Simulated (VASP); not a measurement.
# Ta2O5 (C2/c) in VASP: notebook

The runs below take Ta2O5 through single point, with PBEsol.

Program: VASP 6.6.1. These are calculated values, not measurements. Logs are shortened: lines on timing, memory, paths and dates and some standing lists are left out, and cuts for length are marked.

### Step 1. The cell of the first run

Symmetry: C2/c, No. 15, monoclinic system. Conventional cell: a = 12.817 Å, b = 4.868 Å, c = 5.526 Å, α = 90.00°, β = 103.71°, γ = 90.00°. Within 2.4 Å of Ta (site symmetry 1) lie 6 O at 1.84 to 2.14 Å. O (site symmetry 2) has 2 Ta at 1.91 Å within 2.5 Å. O (site symmetry 1) has 2 Ta at 1.84 to 1.99 Å within 2.4 Å. O (site symmetry 1) has 3 Ta at 1.99 to 2.14 Å and 3 O at 2.63 to 2.68 Å within 2.7 Å.

### Step 2. Single point, PBEsol

The input, INCAR:

```
SYSTEM = Ta2O5
PREC = Accurate
ENCUT = 520
EDIFF = 1E-7
ISMEAR = 0
SIGMA = 0.02
LREAL = .FALSE.
LASPH = .TRUE.
NELM = 100
ALGO = Normal
ISIF = 2
LWAVE = .FALSE.
LCHARG = .TRUE.
GGA = PS
LELF = .TRUE.
LVHAR = .TRUE.
NBANDS = 65
```

The input, KPOINTS:

```
regular mesh
0
G
  6 6 4
  0 0 0
```

The input, POSCAR:

```
Ta2O5
1.0
    6.4083769956     -2.4342289901      0.0334372094
    6.4083769956      2.4342289901      0.0334372094
   -1.3372841170      0.0000000000      5.3616840549
Ta O
4 10
Direct
    0.8951326980      0.3860080248      0.2674328746
    0.6139919752      0.1048673020      0.2325671254
    0.1048673020      0.6139919752      0.7325671254
    0.3860080248      0.8951326980      0.7674328746
    0.8969763360      0.1030236640      0.2500000000
    0.1030236640      0.8969763360      0.7500000000
    0.3364160466      0.4421329677      1.0225595921
    0.5578670323      0.6635839534      0.4774404079
    0.6635839534      0.5578670323     -0.0225595921
    0.4421329677      0.3364160466      0.5225595921
    0.8656448337      0.7240061303      0.3719488928
    0.2759938697      0.1343551663      0.1280511072
    0.1343551663      0.2759938697      0.6280511072
    0.7240061303      0.8656448337      0.8719488928
```

Potentials or basis: VASP PAW PBE potentials, release 64 (Ta_pv, O).

The run is started by

```console
$ cat potpaw_PBE.64/Ta_pv/POTCAR potpaw_PBE.64/O/POTCAR > POTCAR
$ mpirun -np 1 vasp_std > vasp.out
```

OUTCAR:

```text
SYSTEM = Ta2O5
   PREC = Accurate
   ENCUT = 520
   EDIFF = 1E-7
   ISMEAR = 0
   LREAL = .FALSE.
   LASPH = .TRUE.
   NELM = 100
   ISIF = 2
   GGA = PS

 ion  position               nearest neighbor table
   1  0.895  0.386  0.267-   9 1.84   5 1.91   8 1.99  12 1.99  11 2.12  13 2.14   3 3.33   2 3.56

   2  0.614  0.105  0.233-  10 1.84   5 1.91   7 1.99  11 1.99  12 2.12  14 2.14   4 3.33   1 3.56

   3  0.105  0.614  0.733-   7 1.84   6 1.91  10 1.99  14 1.99  13 2.12  11 2.14   1 3.33   4 3.56

   4  0.386  0.895  0.767-   8 1.84   6 1.91   9 1.99  13 1.99  14 2.12  12 2.14   2 3.33   3 3.56

   5  0.897  0.103  0.250-   1 1.91   2 1.91
   6  0.103  0.897  0.750-   3 1.91   4 1.91
   7  0.336  0.442  0.023-   3 1.84   2 1.99
   8  0.558  0.664  0.477-   4 1.84   1 1.99
   9  0.664  0.558  0.977-   1 1.84   4 1.99
  10  0.442  0.336  0.523-   2 1.84   3 1.99
  11  0.866  0.724  0.372-   2 1.99   1 2.12   3 2.14
  12  0.276  0.134  0.128-   1 1.99   2 2.12   4 2.14
  13  0.134  0.276  0.628-   4 1.99   3 2.12   1 2.14
  14  0.724  0.866  0.872-   3 1.99   4 2.12   2 2.14

  LATTYP: Found a base centered monoclinic cell.
 ALAT       =    12.8169284565
 B/A-ratio  =     0.3798459199
 C/A-ratio  =     0.4311436605
 COS(beta)  =    -0.2369354454

  Lattice vectors:

 A1 = (   6.4083769956,  -2.4342289901,   0.0334372094)
 A2 = (   6.4083769956,   2.4342289901,   0.0334372094)
 A3 = (  -1.3372841170,   0.0000000000,   5.3616840549)

Analysis of symmetry for initial positions (statically):
=====================================================================
 Subroutine PRICEL returns:
 Original cell was already a primitive cell.

 Routine SETGRP: Setting up the symmetry group for a
 base centered monoclinic supercell.

 Subroutine GETGRP returns: Found  4 space group operations
 (whereof  2 operations were pure point group operations)
 out of a pool of  4 trial point group operations.

The static configuration has the point symmetry S_2 .
 The point group associated with its full space group is C_2h.

Analysis of symmetry for dynamics (positions and initial velocities):
=====================================================================
 Subroutine PRICEL returns:
 Original cell was already a primitive cell.

 Routine SETGRP: Setting up the symmetry group for a
 base centered monoclinic supercell.
[... 143 lines left out ...]
   EMIN   =  10.00;   EMAX   =-10.00  energy-range for DOS
   EFERMI =   0.00;   METHOD = LEGACY
   ISMEAR =     0;   SIGMA  =   0.02  broadening in eV -4-tet -1-fermi 0-gaus
   EFERMI_NEDOS =   21; number of points for ismear=-14 and -15
   IALGO  =     38    algorithm
   IMIX   =      4    mixing-type and parameters
     AMIX     =   0.40;   BMIX     =  1.00
     AMIX_MAG =   1.60;   BMIX_MAG =  1.00
  volume/ion in A,a.u.               =      11.96        80.74
  Fermi-wavevector in a.u.,A,eV,Ry     =   1.396639  2.639265 26.539524  1.950600
  Thomas-Fermi vector in A             =   2.519973
   LORBIT       =      0    0 simple, 1 ext, 2 COOP (PROOUT), +10 PAW based schemes
   GGA     = PS    functional components
   LHFCALC =     F    Hartree Fock is set to
   AEXX    =    0.0000 exact exchange contribution
   IVDW    =     0    specifies the selected vdW correction
   LEPSILON=     F    determine dielectric tensor
   LRPA    =     F    only Hartree local field effects (RPA)
 non-spin polarized calculation
 Gauss-broadening in eV      SIGMA  =   0.02
  energy-cutoff  :      520.00
  volume of cell :      167.50
 maximum number of plane-waves:      4525
 NGX is ok and might be reduce to    54
   NGX = 25   NGY = 25   NGZ = 21

 number of electron     104.0000007 magnetization

 Free energy of the ion-electron system (eV)
  ---------------------------------------------------
  ext. energy  EPLUGINS =         0.00000000
  ---------------------------------------------------
  free energy    TOTEN  =      -142.36690402 eV

  energy without entropy =     -142.36690402  energy(sigma->0) =     -142.36690402

 E-fermi :   1.8856     XC(G=0): -11.2277

 val. band max:        1.6806516396   @ k =   0.0000   0.0000   0.0000
 cond. band min:       4.8245301453   @ k =  -0.3333   0.1667   0.0000
 fundamental gap:      3.1438785057
 Fermi energy:         1.8855566709

 k-point     1 :       0.0000    0.0000    0.0000
  band No.  band energies     occupation
      1     -32.4151      2.00000
      2     -32.4126      2.00000
      3     -32.3587      2.00000
      4     -32.3425      2.00000
      5     -32.3000      2.00000
      6     -32.2828      2.00000
[... 1597 lines left out ...]
     63       7.7468      0.00000
     64       7.8664      0.00000

 [... further k-points ...]

 [bands above 64 left out]

------------------------ aborting loop because EDIFF is reached ----------------------------------------

  FORCE on cell =-STRESS in cart. coord.  units (eV):
  Direction    XX          YY          ZZ          XY          YZ          ZX
  --------------------------------------------------------------------------------------
  -------------------------------------------------------------------------------------
  Total        1.0155488      1.0328680      1.2604383      0.0000000      0.0000000     -0.0441505
  in kB        9.7141738      9.8798399     12.0566503      0.0000000      0.0000000     -0.4223188
  external PRESSURE =      10.5502213 kB  Pullay stress =       0.0000000 kB

 VOLUME and BASIS-vectors are now :
 -----------------------------------------------------------------------------
  energy-cutoff  :      520.00
  volume of cell :      167.50
      direct lattice vectors                 reciprocal lattice vectors
     6.408376996 -2.434228990  0.033437209     0.077921470 -0.205403847  0.019434779
     6.408376996  2.434228990  0.033437209     0.077921470  0.205403847  0.019434779
    -1.337284117  0.000000000  5.361684055    -0.000971887  0.000000000  0.186266162

 POSITION                                       TOTAL-FORCE (eV/Angst)
 -----------------------------------------------------------------------------------
      7.85240     -1.23933      1.47673         0.069132     -0.066312      0.118325
      4.29571     -1.23933      1.27099        -0.069132     -0.066312     -0.118325
      3.62707      1.23933      3.95183        -0.069132      0.066312     -0.118325
      7.18376      1.23933      4.15757         0.069132      0.066312      0.118325
      6.07406     -1.93266      1.37386         0.000000     -0.069467     -0.000000
      5.40541      1.93266      4.05470        -0.000000      0.069467     -0.000000
      4.95907      0.25734      0.14699         0.020642     -0.051145      0.112662
      7.18904      0.25734      2.60073        -0.020642     -0.051145     -0.112662
      6.52040     -0.25734      5.28157        -0.020642      0.051145     -0.112662
      4.29042     -0.25734      2.82783         0.020642      0.051145      0.112662
      9.68968     -0.34478      2.04743        -0.013978     -0.029758      0.009666
      2.45843     -0.34478      0.70029         0.013978     -0.029758     -0.009666
      1.78979      0.34478      3.38113         0.013978      0.029758     -0.009666
      9.02104      0.34478      4.72827        -0.013978      0.029758      0.009666
 -----------------------------------------------------------------------------------
    total drift:                                0.000000     -0.000000     -0.000000

  FREE ENERGIE OF THE ION-ELECTRON SYSTEM (eV)
  ---------------------------------------------------
  free  energy   TOTEN  =      -142.3669040151 eV

  energy  without entropy=     -142.3669040151  energy(sigma->0) =     -142.36690402
```

OSZICAR:

```text
N       E                     dE             d eps       ncg     rms          rms(c)
DAV:   1     0.985860394454E+03    0.98586E+03   -0.59034E+04  6150   0.163E+03
DAV:   2    -0.874872074550E+02   -0.10733E+04   -0.10405E+04  7344   0.461E+02
DAV:   3    -0.167244980451E+03   -0.79758E+02   -0.79208E+02  6952   0.128E+02
DAV:   4    -0.168685426911E+03   -0.14404E+01   -0.14364E+01  7492   0.183E+01
DAV:   5    -0.168708496468E+03   -0.23070E-01   -0.23044E-01  7260   0.219E+00    0.696E+01
DAV:   6    -0.143320219865E+03    0.25388E+02   -0.12954E+02  6739   0.521E+01    0.269E+01
DAV:   7    -0.142616091169E+03    0.70413E+00   -0.79090E+00  6900   0.126E+01    0.170E+01
DAV:   8    -0.142387586886E+03    0.22850E+00   -0.10793E+00  7314   0.589E+00    0.228E+00
DAV:   9    -0.142367907753E+03    0.19679E-01   -0.86655E-02  7743   0.167E+00    0.404E-01
DAV:  10    -0.142366948032E+03    0.95972E-03   -0.89593E-03  7202   0.471E-01    0.223E-01
DAV:  11    -0.142366876584E+03    0.71448E-04   -0.21928E-03  7383   0.252E-01    0.722E-02
DAV:  12    -0.142366890253E+03   -0.13669E-04   -0.31741E-04  8124   0.113E-01    0.249E-02
DAV:  13    -0.142366900089E+03   -0.98361E-05   -0.64552E-05  6850   0.405E-02    0.150E-02
DAV:  14    -0.142366903695E+03   -0.36061E-05   -0.12140E-05  7308   0.152E-02    0.266E-03
DAV:  15    -0.142366903991E+03   -0.29584E-06   -0.49143E-07  6594   0.335E-03    0.134E-03
DAV:  16    -0.142366904015E+03   -0.23954E-07   -0.11423E-07  3820   0.179E-03
   1 F= -.14236690E+03 E0= -.14236690E+03  d E =-.203373E-49
```

stdout:

```text
POSCAR found type information on POSCAR TaO
 POSCAR found :  2 types and      14 ions
 scaLAPACK will be used
 -----------------------------------------------------------------------------
|                                                                             |
|                                                                             |
|     You enforced a specific xc type in the INCAR file but a different       |
|     I HOPE YOU KNOW WHAT YOU ARE DOING!                                     |
|                                                                             |
 -----------------------------------------------------------------------------

 LDA part: xc-table for (Slater+PW92), standard interpolation
 POSCAR, INCAR and KPOINTS ok, starting setup
 FFT: planning ... GRIDC
 FFT: planning ... GRID_SOFT
 FFT: planning ... GRID
 WAVECAR not read
 entering main loop
```

Run time: 11 min. Hardware: 1 thread of Intel Xeon Platinum 8375C at 2.90GHz (Ice Lake), shared host; peak memory 0.57 GiB.

Results:

| Property | Result |
| --- | --- |
| Free energy | -142.3669 eV |
| Pressure | 1.1 GPa |
| Largest force | 0.152 eV/Å |
| Band gap on the k mesh | 3.14 eV (least direct gap 3.32 eV) |

Forces on the atoms (eV/Å):
```
Ta   0.069 -0.066  0.118
Ta  -0.069 -0.066 -0.118
Ta  -0.069  0.066 -0.118
Ta   0.069  0.066  0.118
O    0.000 -0.069  0.000
O    0.000  0.069  0.000
O    0.021 -0.051  0.113
O   -0.021 -0.051 -0.113
O   -0.021  0.051 -0.113
O    0.021  0.051  0.113
O   -0.014 -0.030  0.010
O    0.014 -0.030 -0.010
O    0.014  0.030 -0.010
O   -0.014  0.030  0.010
```

Caveat: the PAW data sets were made with another functional, which shifts forces and pressure a little; spin-orbit coupling is left out, which moves the levels of the heavy elements.

### Step 3. Single point, PBEsol (11.25 Å³/atom)

This run uses another cell than the first one, of 11.25 Å³/atom.

The input, INCAR:

```
  PREC = Accurate
  ENCUT = 520
  EDIFF = 1E-6
  ISMEAR = 0
  SIGMA = 0.02
  LREAL = False
  LASPH = True
  NELM = 80
  ALGO = Normal
  ISIF = 2
  LWAVE = False
  LCHARG = False
  GGA = PS
  NBANDS = 65
```

The input, KPOINTS:

```
Automatic mesh
0
Gamma
  6 6 4
```

The input, POSCAR:

```
Ta2O5
1.0
    6.3255156792     -2.3866959599     -0.0850185960
    6.3255156792      2.3866959599     -0.0850185960
   -1.4183927726      0.0000000000      5.2335359777
Ta O
4 10
Direct
    0.8949244634      0.3810894127      0.2554024464
    0.6189105873      0.1050755366      0.2445975536
    0.1050755366      0.6189105873      0.7445975536
    0.3810894127      0.8949244634      0.7554024464
    0.9191406623      0.0808593377      0.2500000000
    0.0808593377      0.9191406623      0.7500000000
    0.3321778257      0.4574538916      1.0485823538
    0.5425461084      0.6678221743      0.4514176462
    0.6678221743      0.5425461084     -0.0485823538
    0.4574538916      0.3321778257      0.5485823538
    0.8714403101      0.7161663885      0.3714550163
    0.2838336115      0.1285596899      0.1285449837
    0.1285596899      0.2838336115      0.6285449837
    0.7161663885      0.8714403101      0.8714550163
```

Potentials or basis: VASP PAW PBE potentials, release 64 (Ta_pv, O).

The run is started by

```console
$ cat potpaw_PBE.64/Ta_pv/POTCAR potpaw_PBE.64/O/POTCAR > POTCAR
$ mpirun -np 1 vasp_std > vasp.out
```

Wall time 17 min (1 thread of AMD EPYC 7R43 (Zen 3), shared host); peak memory 0.48 GiB.

Results (log left out):

```
Free energy            : -142.0836 eV
Pressure               : 9.4 GPa
Largest force          : 0.147 eV/Å
Band gap on the k mesh : 3.34 eV (least direct gap 3.48 eV)
```

Forces on the atoms (eV/Å):
```
Ta   0.074 -0.059  0.112
Ta  -0.074 -0.059 -0.112
Ta  -0.074  0.059 -0.112
Ta   0.074  0.059  0.112
O    0.000 -0.086  0.000
O    0.000  0.086  0.000
O    0.023 -0.040  0.115
O   -0.023 -0.040 -0.115
O   -0.023  0.040 -0.115
O    0.023  0.040  0.115
O   -0.018 -0.032  0.007
O    0.018 -0.032 -0.007
O    0.018  0.032 -0.007
O   -0.018  0.032  0.007
```

Stress tensor (GPa, compression positive):
```
 9.29  0.00 -0.13
 0.00  9.31  0.00
-0.13  0.00  9.50
```

Levels at points of the mesh, in eV from the valence-band top:
| k point | band 48 | band 49 | band 50 | band 51 | band 52 | band 53 | band 54 | band 55 | band 56 | band 57 |
| --- | --- | --- | --- | --- | --- | --- | --- | --- | --- | --- |
| (0.00, 0.00, 0.00) | -0.68 | -0.43 | -0.38 | -0.33 | 0.00 | 3.61 | 3.93 | 4.25 | 4.36 | 4.48 |
| (0.50, 0.00, 0.00) | -0.68 | -0.42 | -0.42 | -0.20 | -0.19 | 3.34 | 3.95 | 4.06 | 4.11 | 4.63 |
| (0.50, 0.50, 0.00) | -0.55 | -0.38 | -0.29 | -0.16 | -0.05 | 3.62 | 3.62 | 3.68 | 4.17 | 4.45 |
| (0.00, 0.00, 0.50) | -0.87 | -0.42 | -0.42 | -0.31 | -0.31 | 3.99 | 3.99 | 4.41 | 4.41 | 5.04 |
| (0.50, 0.00, 0.50) | -1.04 | -0.87 | -0.62 | -0.49 | -0.46 | 3.61 | 3.90 | 4.21 | 4.43 | 4.62 |
| (0.50, 0.50, 0.50) | -0.84 | -0.37 | -0.37 | -0.17 | -0.17 | 3.60 | 3.60 | 4.71 | 4.71 | 4.93 |

Caveat: the cell stands under pressure; the PAW data sets were made with another functional, which shifts forces and pressure a little; spin-orbit coupling is left out, which moves the levels of the heavy elements.
